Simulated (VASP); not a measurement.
# Si (P6/mmm) in VASP: further runs

The runs below take Si through single point, with PBE.

All numbers are computed with VASP 6.6.1; they aren't measurements. Logs are shortened: lines on timing, memory, paths and dates and some standing lists are left out, and cuts for length are marked.

## (1) The cell of the first run

It takes space group P6/mmm (No. 191, hexagonal). The conventional cell has a = 2.632 Å, b = 2.632 Å, c = 2.477 Å, α = 90.00°, β = 90.00°, γ = 120.00°. Within 3.3 Å of Si (site symmetry 6/mmm) lie 8 Si at 2.48 to 2.63 Å.

This isn't the form of Si at room conditions, which is diamond.

## (2) Single point, PBE

INCAR

```
PREC = Accurate
ENCUT = 520
EDIFF = 1E-6
ISMEAR = 1
SIGMA = 0.1
LREAL = F
LASPH = T
NELM = 100
ALGO = Normal
ISIF = 2
LWAVE = F
LCHARG = T
GGA = PE
LELF = T
LVHAR = T
NBANDS = 8
```

KPOINTS

```
regular mesh
0
Gamma
  11 11 10
```

POSCAR

```
Si
1.0
    2.6319543437      0.0000000000      0.0000000000
   -1.3159771718      2.2793393232      0.0000000000
    0.0000000000      0.0000000000      2.4772245704
Si
1
Direct
    0.0000000000      0.0000000000      0.0000000000
```

Potentials or basis: VASP PAW PBE potentials, release 64 (Si).

Launch:

```
$ cat potpaw_PBE.64/Si/POTCAR > POTCAR
$ mpirun -np 1 vasp_std > vasp.out
```

OUTCAR:

```text
PREC = Accurate
   ENCUT = 520
   EDIFF = 1E-6
   ISMEAR = 1
   LREAL = F
   LASPH = T
   NELM = 100
   ISIF = 2
   GGA = PE

 ion  position               nearest neighbor table
   1  0.000  0.000  0.000-

  LATTYP: Found a hexagonal cell.
 ALAT       =     2.6319543437
 C/A-ratio  =     0.9412110724

  Lattice vectors:

 A1 = (   2.6319543437,   0.0000000000,   0.0000000000)
 A2 = (  -1.3159771718,   2.2793393232,   0.0000000000)
 A3 = (   0.0000000000,   0.0000000000,   2.4772245704)

Analysis of symmetry for initial positions (statically):
=====================================================================
 Subroutine PRICEL returns:
 Original cell was already a primitive cell.

 Routine SETGRP: Setting up the symmetry group for a
 hexagonal supercell.

 Subroutine GETGRP returns: Found 24 space group operations
 (whereof 24 operations were pure point group operations)
 out of a pool of 24 trial point group operations.

The static configuration has the point symmetry D_6h.

Analysis of symmetry for dynamics (positions and initial velocities):
=====================================================================
 Subroutine PRICEL returns:
 Original cell was already a primitive cell.

 Routine SETGRP: Setting up the symmetry group for a
 hexagonal supercell.

 Subroutine GETGRP returns: Found 24 space group operations
 (whereof 24 operations were pure point group operations)
 out of a pool of 24 trial point group operations.

The dynamic configuration has the point symmetry D_6h.

 Subroutine INISYM returns: Found 24 space group operations
 (whereof 24 operations are pure point group operations),
 and found     1 'primitive' translations

----------------------------------------------------------------------------------------

                                     Primitive cell

  volume of cell :      14.8612

  direct lattice vectors                    reciprocal lattice vectors
     2.631954344  0.000000000  0.000000000     0.379945801  0.219361810  0.000000000
    -1.315977172  2.279339323  0.000000000     0.000000000  0.438723620  0.000000000
     0.000000000  0.000000000  2.477224570     0.000000000  0.000000000  0.403677572

  length of vectors
     2.631954344  2.631954344  2.477224570     0.438723620  0.438723620  0.403677572

  position of ions in fractional coordinates (direct lattice)
     0.000000000  0.000000000  0.000000000

  ion indices of the primitive-cell ions
   primitive index   ion index
                 1           1

----------------------------------------------------------------------------------------

 KPOINTS: regular mesh

Automatic generation of k-mesh.
 Grid dimensions read from file:
 generate k-points for:   11   11   10

 Generating k-lattice:

  Cartesian coordinates                     Fractional coordinates (reciprocal lattice)
     0.034540527  0.019941983  0.000000000     0.090909091  0.000000000  0.000000000
     0.000000000  0.039883965  0.000000000     0.000000000  0.090909091  0.000000000
     0.000000000  0.000000000  0.040367757     0.000000000  0.000000000  0.100000000

  Length of vectors
     0.039883965  0.039883965  0.040367757

  Shift w.r.t. Gamma in fractional coordinates (k-lattice)
     0.000000000  0.000000000  0.000000000

 Subroutine IBZKPT returns following result:
 ===========================================

 Found     96 irreducible k-points:

 Following reciprocal coordinates:
            Coordinates               Weight
  0.000000  0.000000  0.000000      1.000000
  0.090909  0.000000  0.000000      6.000000
  0.181818  0.000000  0.000000      6.000000
  0.272727  0.000000  0.000000      6.000000
  0.363636  0.000000  0.000000      6.000000
  0.454545  0.000000  0.000000      6.000000
[... 16 lines left out ...]
  0.090909  0.090909  0.100000     12.000000
  0.181818  0.090909  0.100000     24.000000
 [... further k-points ...]
   k-points           NKPTS =     96   k-points in BZ     NKDIM =     96   number of bands    NBANDS=      8
   number of dos      NEDOS =    301   number of ions     NIONS =      1
   total plane-waves  NPLWV =   7200
   dimension x,y,z NGX =    20 NGY =   20 NGZ =   18
   dimension x,y,z NGXF=    40 NGYF=   40 NGZF=   36
   ions per type =               1
   NGX,Y,Z   is equivalent  to a cutoff of  12.63, 12.63, 12.08 a.u.
   NGXF,Y,Z  is equivalent  to a cutoff of  25.27, 25.27, 24.16 a.u.
 SYSTEM =  unknown system
   PREC   = accura    normal or accurate (medium, high low for compatibility)
   ISTART =      0    job   : 0-new  1-cont  2-samecut
   ICHARG =      2    charge: 1-file 2-atom 10-const
   ISPIN  =      1    spin polarized calculation?
   LNONCOLLINEAR =      F non collinear calculations
   LSORBIT =      F    spin-orbit coupling
   LASPH  =      T    aspherical Exc in radial PAW
   ENCUT  =  520.0 eV  38.22 Ry    6.18 a.u.   4.89  4.89  4.61*2*pi/ulx,y,z
   NELM   =    100;   NELMIN=  2; NELMDL= -5     # of ELM steps
   EDIFF  = 0.1E-05   stopping-criterion for ELM
   LREAL  =      F    real-space projection
   EDIFFG = 0.1E-04   stopping-criterion for IOM
   NSW    =      0    number of steps for IOM
   IBRION =     -1    ionic relax: 0-MD 1-quasi-New 2-CG
   NFREE  =      0    steps in history (QN), initial steepest desc. (CG)
   ISIF   =      2    stress and relaxation
   ISYM   =      2    0-nonsym 1-usesym 2-fastsym
   POTIM  = 0.5000    time-step for ionic-motion
   TEBEG  =    0.0;   TEEND  =   0.0 temperature during run
   PSTRESS=    0.0 pullay stress
   NELECT =       4.0000    total number of electrons
   NUPDOWN=      -1.0000    fix difference up-down
   EMIN   =  10.00;   EMAX   =-10.00  energy-range for DOS
   EFERMI =   0.00;   METHOD = LEGACY
   ISMEAR =     1;   SIGMA  =   0.10  broadening in eV -4-tet -1-fermi 0-gaus
   EFERMI_NEDOS =   21; number of points for ismear=-14 and -15
   IALGO  =     38    algorithm
   IMIX   =      4    mixing-type and parameters
     AMIX     =   0.40;   BMIX     =  1.00
     AMIX_MAG =   1.60;   BMIX_MAG =  1.00
  volume/ion in A,a.u.               =      14.86       100.29
  Fermi-wavevector in a.u.,A,eV,Ry     =   1.057006  1.997451 15.201254  1.117261
  Thomas-Fermi vector in A             =   2.192262
   LORBIT       =      0    0 simple, 1 ext, 2 COOP (PROOUT), +10 PAW based schemes
   GGA     = PE    functional components
   LHFCALC =     F    Hartree Fock is set to
   AEXX    =    0.0000 exact exchange contribution
   IVDW    =     0    specifies the selected vdW correction
   LEPSILON=     F    determine dielectric tensor
   LRPA    =     F    only Hartree local field effects (RPA)
 non-spin polarized calculation
 Methfessel and Paxton  Order N= 1 SIGMA  =   0.10
  energy-cutoff  :      520.00
  volume of cell :       14.86
 maximum number of plane-waves:       415
 NGX is ok and might be reduce to    20
   NGX =  9   NGY =  9   NGZ =  9

 number of electron       4.0000000 magnetization

 Free energy of the ion-electron system (eV)
  ---------------------------------------------------
  ext. energy  EPLUGINS =         0.00000000
  ---------------------------------------------------
  free energy    TOTEN  =        -5.10909474 eV

  energy without entropy =       -5.11003546  energy(sigma->0) =       -5.10940832

 E-fermi :   9.6857     XC(G=0): -11.0176

 val. band max:        9.6446954186   @ k =   0.2727   0.0000   0.0000
 cond. band min:       9.7718684749   @ k =   0.2727   0.1818   0.1000
 fundamental gap:      0.1271730563
 Fermi energy:         9.6856792314

 k-point     1 :       0.0000    0.0000    0.0000
  band No.  band energies     occupation
      1      -4.5007      2.00000
      2      17.0096      0.00000
      3      17.4361      0.00000
      4      19.7584      0.00000
      5      19.7584      0.00000
      6      21.7567      0.00000
      7      21.7567      0.00000
      8      27.0916      0.00000

 k-point     2 :       0.0909    0.0000    0.0000
  band No.  band energies     occupation
      1      -4.2707      2.00000
      2      16.0047      0.00000
      3      17.6291      0.00000
      4      18.5302      0.00000
      5      18.6118      0.00000
      6      21.7716      0.00000
      7      23.3834      0.00000
      8      29.1012      0.00000

 k-point     3 :       0.1818    0.0000    0.0000
  band No.  band energies     occupation
      1      -3.5825      2.00000
      2      13.0178      0.00000
      3      17.0243      0.00000
      4      17.7023      0.00000
      5      18.2057      0.00000
      6      21.9741      0.00000
      7      26.0749      0.00000
      8      30.8710      0.00000

 k-point     4 :       0.2727    0.0000    0.0000
  band No.  band energies     occupation
      1      -2.4423      2.00000
      2       9.6447      1.63329
      3      15.8541      0.00000
      4      16.9806      0.00000
      5      19.1562      0.00000
      6      22.7860      0.00000
      7      29.1759      0.00000
      8      29.7244      0.00000

 k-point     5 :       0.3636    0.0000    0.0000
  band No.  band energies     occupation
      1      -0.8623      2.00000
      2       6.4837      2.00000
      3      15.0672      0.00000
      4      16.3932      0.00000
      5      20.4462      0.00000
      6      24.1714      0.00000
      7      27.1552      0.00000
      8      30.9556      0.00000
[... 177 lines left out ...]
 k-point    22 :       0.4545    0.0000    0.1000
  band No.  band energies     occupation
      1       1.3385      2.00000
      2       3.9181      2.00000
      3      14.8679      0.00000
      4      15.8570      0.00000
      5      20.1270      0.00000
      6      22.4138      0.00000
      7      28.2091      0.00000
      8      31.3672      0.00000

 k-point    23 :       0.0909    0.0909    0.1000
  band No.  band energies     occupation
      1      -3.5804      2.00000
      2      13.4302      0.00000
      3      16.0131      0.00000
      4      16.2025      0.00000
      5      21.7897      0.00000
      6      22.4811      0.00000
      7      25.1137      0.00000
      8      30.3612      0.00000

 k-point    24 :       0.1818    0.0909    0.1000
  band No.  band energies     occupation
      1      -2.6670      2.00000
      2      11.4959     -0.00000
      3      13.9579      0.00000
      4      15.9889      0.00000
      5      21.2085      0.00000
      6      24.1239      0.00000
      7      26.9184      0.00000
      8      29.0351      0.00000

 [... further k-points ...]
[... 5 lines left out ...]
  --------------------------------------------------------------------------------------
  -------------------------------------------------------------------------------------
  Total        0.1932177      0.1932177      0.1478706      0.0000000     -0.0000000      0.0000000
  in kB       20.8307485     20.8307485     15.9418886      0.0000000     -0.0000000      0.0000000
  external PRESSURE =      19.2011286 kB  Pullay stress =       0.0000000 kB

 VOLUME and BASIS-vectors are now :
 -----------------------------------------------------------------------------
  energy-cutoff  :      520.00
  volume of cell :       14.86
      direct lattice vectors                 reciprocal lattice vectors
     2.631954344  0.000000000  0.000000000     0.379945801  0.219361810  0.000000000
    -1.315977172  2.279339323  0.000000000     0.000000000  0.438723620  0.000000000
     0.000000000  0.000000000  2.477224570     0.000000000  0.000000000  0.403677572

 POSITION                                       TOTAL-FORCE (eV/Angst)
 -----------------------------------------------------------------------------------
      0.00000      0.00000      0.00000         0.000000      0.000000      0.000000
 -----------------------------------------------------------------------------------
    total drift:                               -0.000000     -0.000000     -0.000000

  FREE ENERGIE OF THE ION-ELECTRON SYSTEM (eV)
  ---------------------------------------------------
  free  energy   TOTEN  =        -5.1090947442 eV

  energy  without entropy=       -5.1100354593  energy(sigma->0) =       -5.10940832
```

Wall time 14 s (1 thread of AMD EPYC 7R43 (Zen 3), shared host); peak memory 0.09 GiB.

Results:

```
Free energy            : -5.1091 eV
Pressure               : 1.9 GPa
Band gap on the k mesh : zero (bands 2 and 3 overlap by 10.62 eV)
```

Levels at points of the mesh, in eV from the Fermi level:
```tsv
k point	band 1	band 2	band 3	band 4	band 5	band 6	band 7
(0.00, 0.00, 0.00)	-14.19	7.32	7.75	10.07	10.07	12.07	12.07
(0.00, 0.00, 0.50)	-9.35	-7.30	13.63	13.63	14.79	14.79	16.29
```

## (3) Single point, PBE

This run uses another cell than the first one, of 14.50 Å³/atom.

INCAR

```
PREC = Accurate
ENCUT = 520
EDIFF = 1E-6
ISMEAR = 1
SIGMA = 0.1
LREAL = False
LASPH = True
NELM = 80
ALGO = Normal
ISIF = 2
LWAVE = False
LCHARG = True
GGA = PE
LELF = True
LVHAR = True
NBANDS = 8
```

KPOINTS is that of step 2.

POSCAR

```
Si
1.0
    2.6106108863      0.0000000000      0.0000000000
   -1.3053054431      2.2608553469      0.0000000000
    0.0000000000      0.0000000000      2.4567509623
Si
1
Direct
    0.0000000000      0.0000000000      0.0000000000
```

Potentials or basis: VASP PAW PBE potentials, release 64 (Si).

Launch:

```
$ cat potpaw_PBE.64/Si/POTCAR > POTCAR
$ mpirun -np 1 vasp_std > vasp.out
```

Run time: 15 s. Hardware: 1 thread of AMD EPYC 7R43 (Zen 3), shared host; peak memory 0.08 GiB.

It converged, with:

```
Free energy            : -5.1014 eV
Pressure               : 5.0 GPa
Band gap on the k mesh : zero (bands 2 and 3 overlap by 10.72 eV)
```

Stress tensor (GPa, compression positive):
```
4.91 0.00 0.00
0.00 4.91 0.00
0.00 0.00 5.11
```

Levels at points of the mesh, in eV from the Fermi level:
```csv
k point,band 1,band 2,band 3,band 4,band 5
"(0.00, 0.00, 0.00)",-14.40,7.35,7.94,10.35,10.35
"(0.00, 0.00, 0.50)",-9.43,-7.46,14.03,14.03,14.96
```

Caveat: the cell stands under pressure.

## (4) Single point, PBE

This run uses another cell than the first one, of 13.99 Å³/atom.

INCAR

```
  ALGO = Normal
  EDIFF = 1E-6
  ENCUT = 520
  GGA = PE
  ISIF = 2
  ISMEAR = 1
  LASPH = T
  LCHARG = F
  LREAL = F
  LWAVE = F
  NBANDS = 8
  NELM = 60
  PREC = Accurate
  SIGMA = 0.1
```

KPOINTS

```
k-points
0
Gamma
  11 11 10
```

POSCAR

```
Si
1.0
    2.5806723650      0.0000000000      0.0000000000
   -1.2903361825      2.2349278270      0.0000000000
    0.0000000000      0.0000000000      2.4249348510
Si
1
Direct
    0.0000000000      0.0000000000      0.0000000000
```

Launch:

```
$ cat potpaw_PBE.64/Si/POTCAR > POTCAR
$ mpirun -np 1 vasp_std > vasp.out
```

Wall time 8.7 s (1 thread of AMD EPYC 7R43 (Zen 3), shared host); peak memory 0.09 GiB.

Results (log left out):

- Free energy: -5.0775 eV
- Pressure: 10.0 GPa
- Band gap on the k mesh: zero (bands 2 and 3 overlap by 10.87 eV)

Stress tensor (GPa, compression positive):
```
 9.81  0.00  0.00
 0.00  9.81  0.00
 0.00  0.00 10.35
```

Levels at points of the mesh, in eV from the Fermi level:
```csv
k point,band 1,band 2,band 3,band 4,band 5,band 6
"(0.00, 0.00, 0.00)",-14.73,7.39,8.24,10.71,10.71,12.30
"(0.00, 0.00, 0.50)",-9.56,-7.72,14.62,14.62,15.18,15.18
```

Caveat: the cell stands under pressure.

## (5) Summary

```csv
cell,gap on the mesh (eV),pressure (GPa)
"a = 2.632, b = 2.632, c = 2.477 Å, angles 90.0, 90.0, 120.0°, 1 atom",none,1.9
"a = 2.611, b = 2.611, c = 2.457 Å, angles 90.0, 90.0, 120.0°, 1 atom",none,5.0
"a = 2.581, b = 2.581, c = 2.425 Å, angles 90.0, 90.0, 120.0°, 1 atom",none,10.0
```

Alike in all rows: task single point; level PBE; potentials or basis VASP PAW PBE potentials, release 64 (Si); no spin polarisation; k mesh 11 × 11 × 10; cutoff (eV) 520; smearing methfessel-paxton 0.1 eV.

Caveats: the cell stands under pressure (at least some runs).

Total energies depend on the potentials used, so only differences within one code and one set of settings carry meaning.

The gap in the log of VASP goes by the Fermi energy; the results here count the filled bands.